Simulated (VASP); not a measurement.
# ReW3: single point with PBEsol

The system is ReW3.

```xyz
4
Lattice="1.6231 -2.3414 0.0000 1.6231 2.3414 0.0000 0.0000 0.0000 9.2260" Properties=species:S:1:pos:R:3 pbc="T T T"
Re    0.0000    0.0000    0.0000
W     1.6231    0.0000    7.0714
W     0.0000    0.0000    4.6130
W     1.6231    0.0000    2.1546
```

This cell differs from its parent crystal: strained.

```
Program             : VASP 6.6.1
Task                : single point
Functional          : PBEsol
Potentials or basis : VASP PAW PBE potentials, release 64 (Re, W_sv)
Cutoff              : 520 eV
k mesh              : 16 × 16 × 6
Occupations         : gaussian, width 0.1 eV
Spin                : no spin polarisation
```

```json
{"Pressure": "-30.5 GPa", "Largest force": "1.371 eV/Å", "Band gap on the k mesh": "zero (an odd number of electrons rules out a gap without spin polarisation)"}
```

Forces in eV/Å, atoms in the order of the input:
```
Re   0.000  0.000  0.000
W    0.000  0.000 -1.371
W    0.000  0.000  0.000
W    0.000  0.000  1.371
```

Stress tensor (GPa, compression positive):
```
-28.61   0.00   0.00
  0.00 -33.99   0.00
  0.00   0.00 -28.91
```

Levels at points of the mesh, in eV from the Fermi level:
```tsv
k point	band 22	band 23	band 24	band 25	band 26	band 27
(0.00, 0.00, 0.00)	-1.81	-1.71	-1.20	0.25	0.38	0.54
(0.50, 0.00, 0.00)	-2.30	0.20	0.29	0.39	0.82	1.38
(0.50, 0.50, 0.00)	-0.68	-0.42	-0.04	0.05	1.42	2.20
(0.00, 0.00, 0.50)	-1.59	-1.55	-1.52	-0.66	-0.10	0.37
(0.50, 0.00, 0.50)	-1.20	-1.00	-0.94	0.56	0.79	1.55
(0.50, 0.50, 0.50)	-1.36	0.23	0.55	1.65	1.78	2.11
```

It took 45 min on 1 thread of Intel Xeon 8259CL, with other jobs on the host, peak memory 0.63 GiB.

Caveat: the cell differs from its parent crystal (strained); the stress differs along the axes, from -34 to -29 GPa; the PAW data sets were made with another functional, which shifts forces and pressure a little; spin-orbit coupling is left out, which moves the levels of the heavy elements.
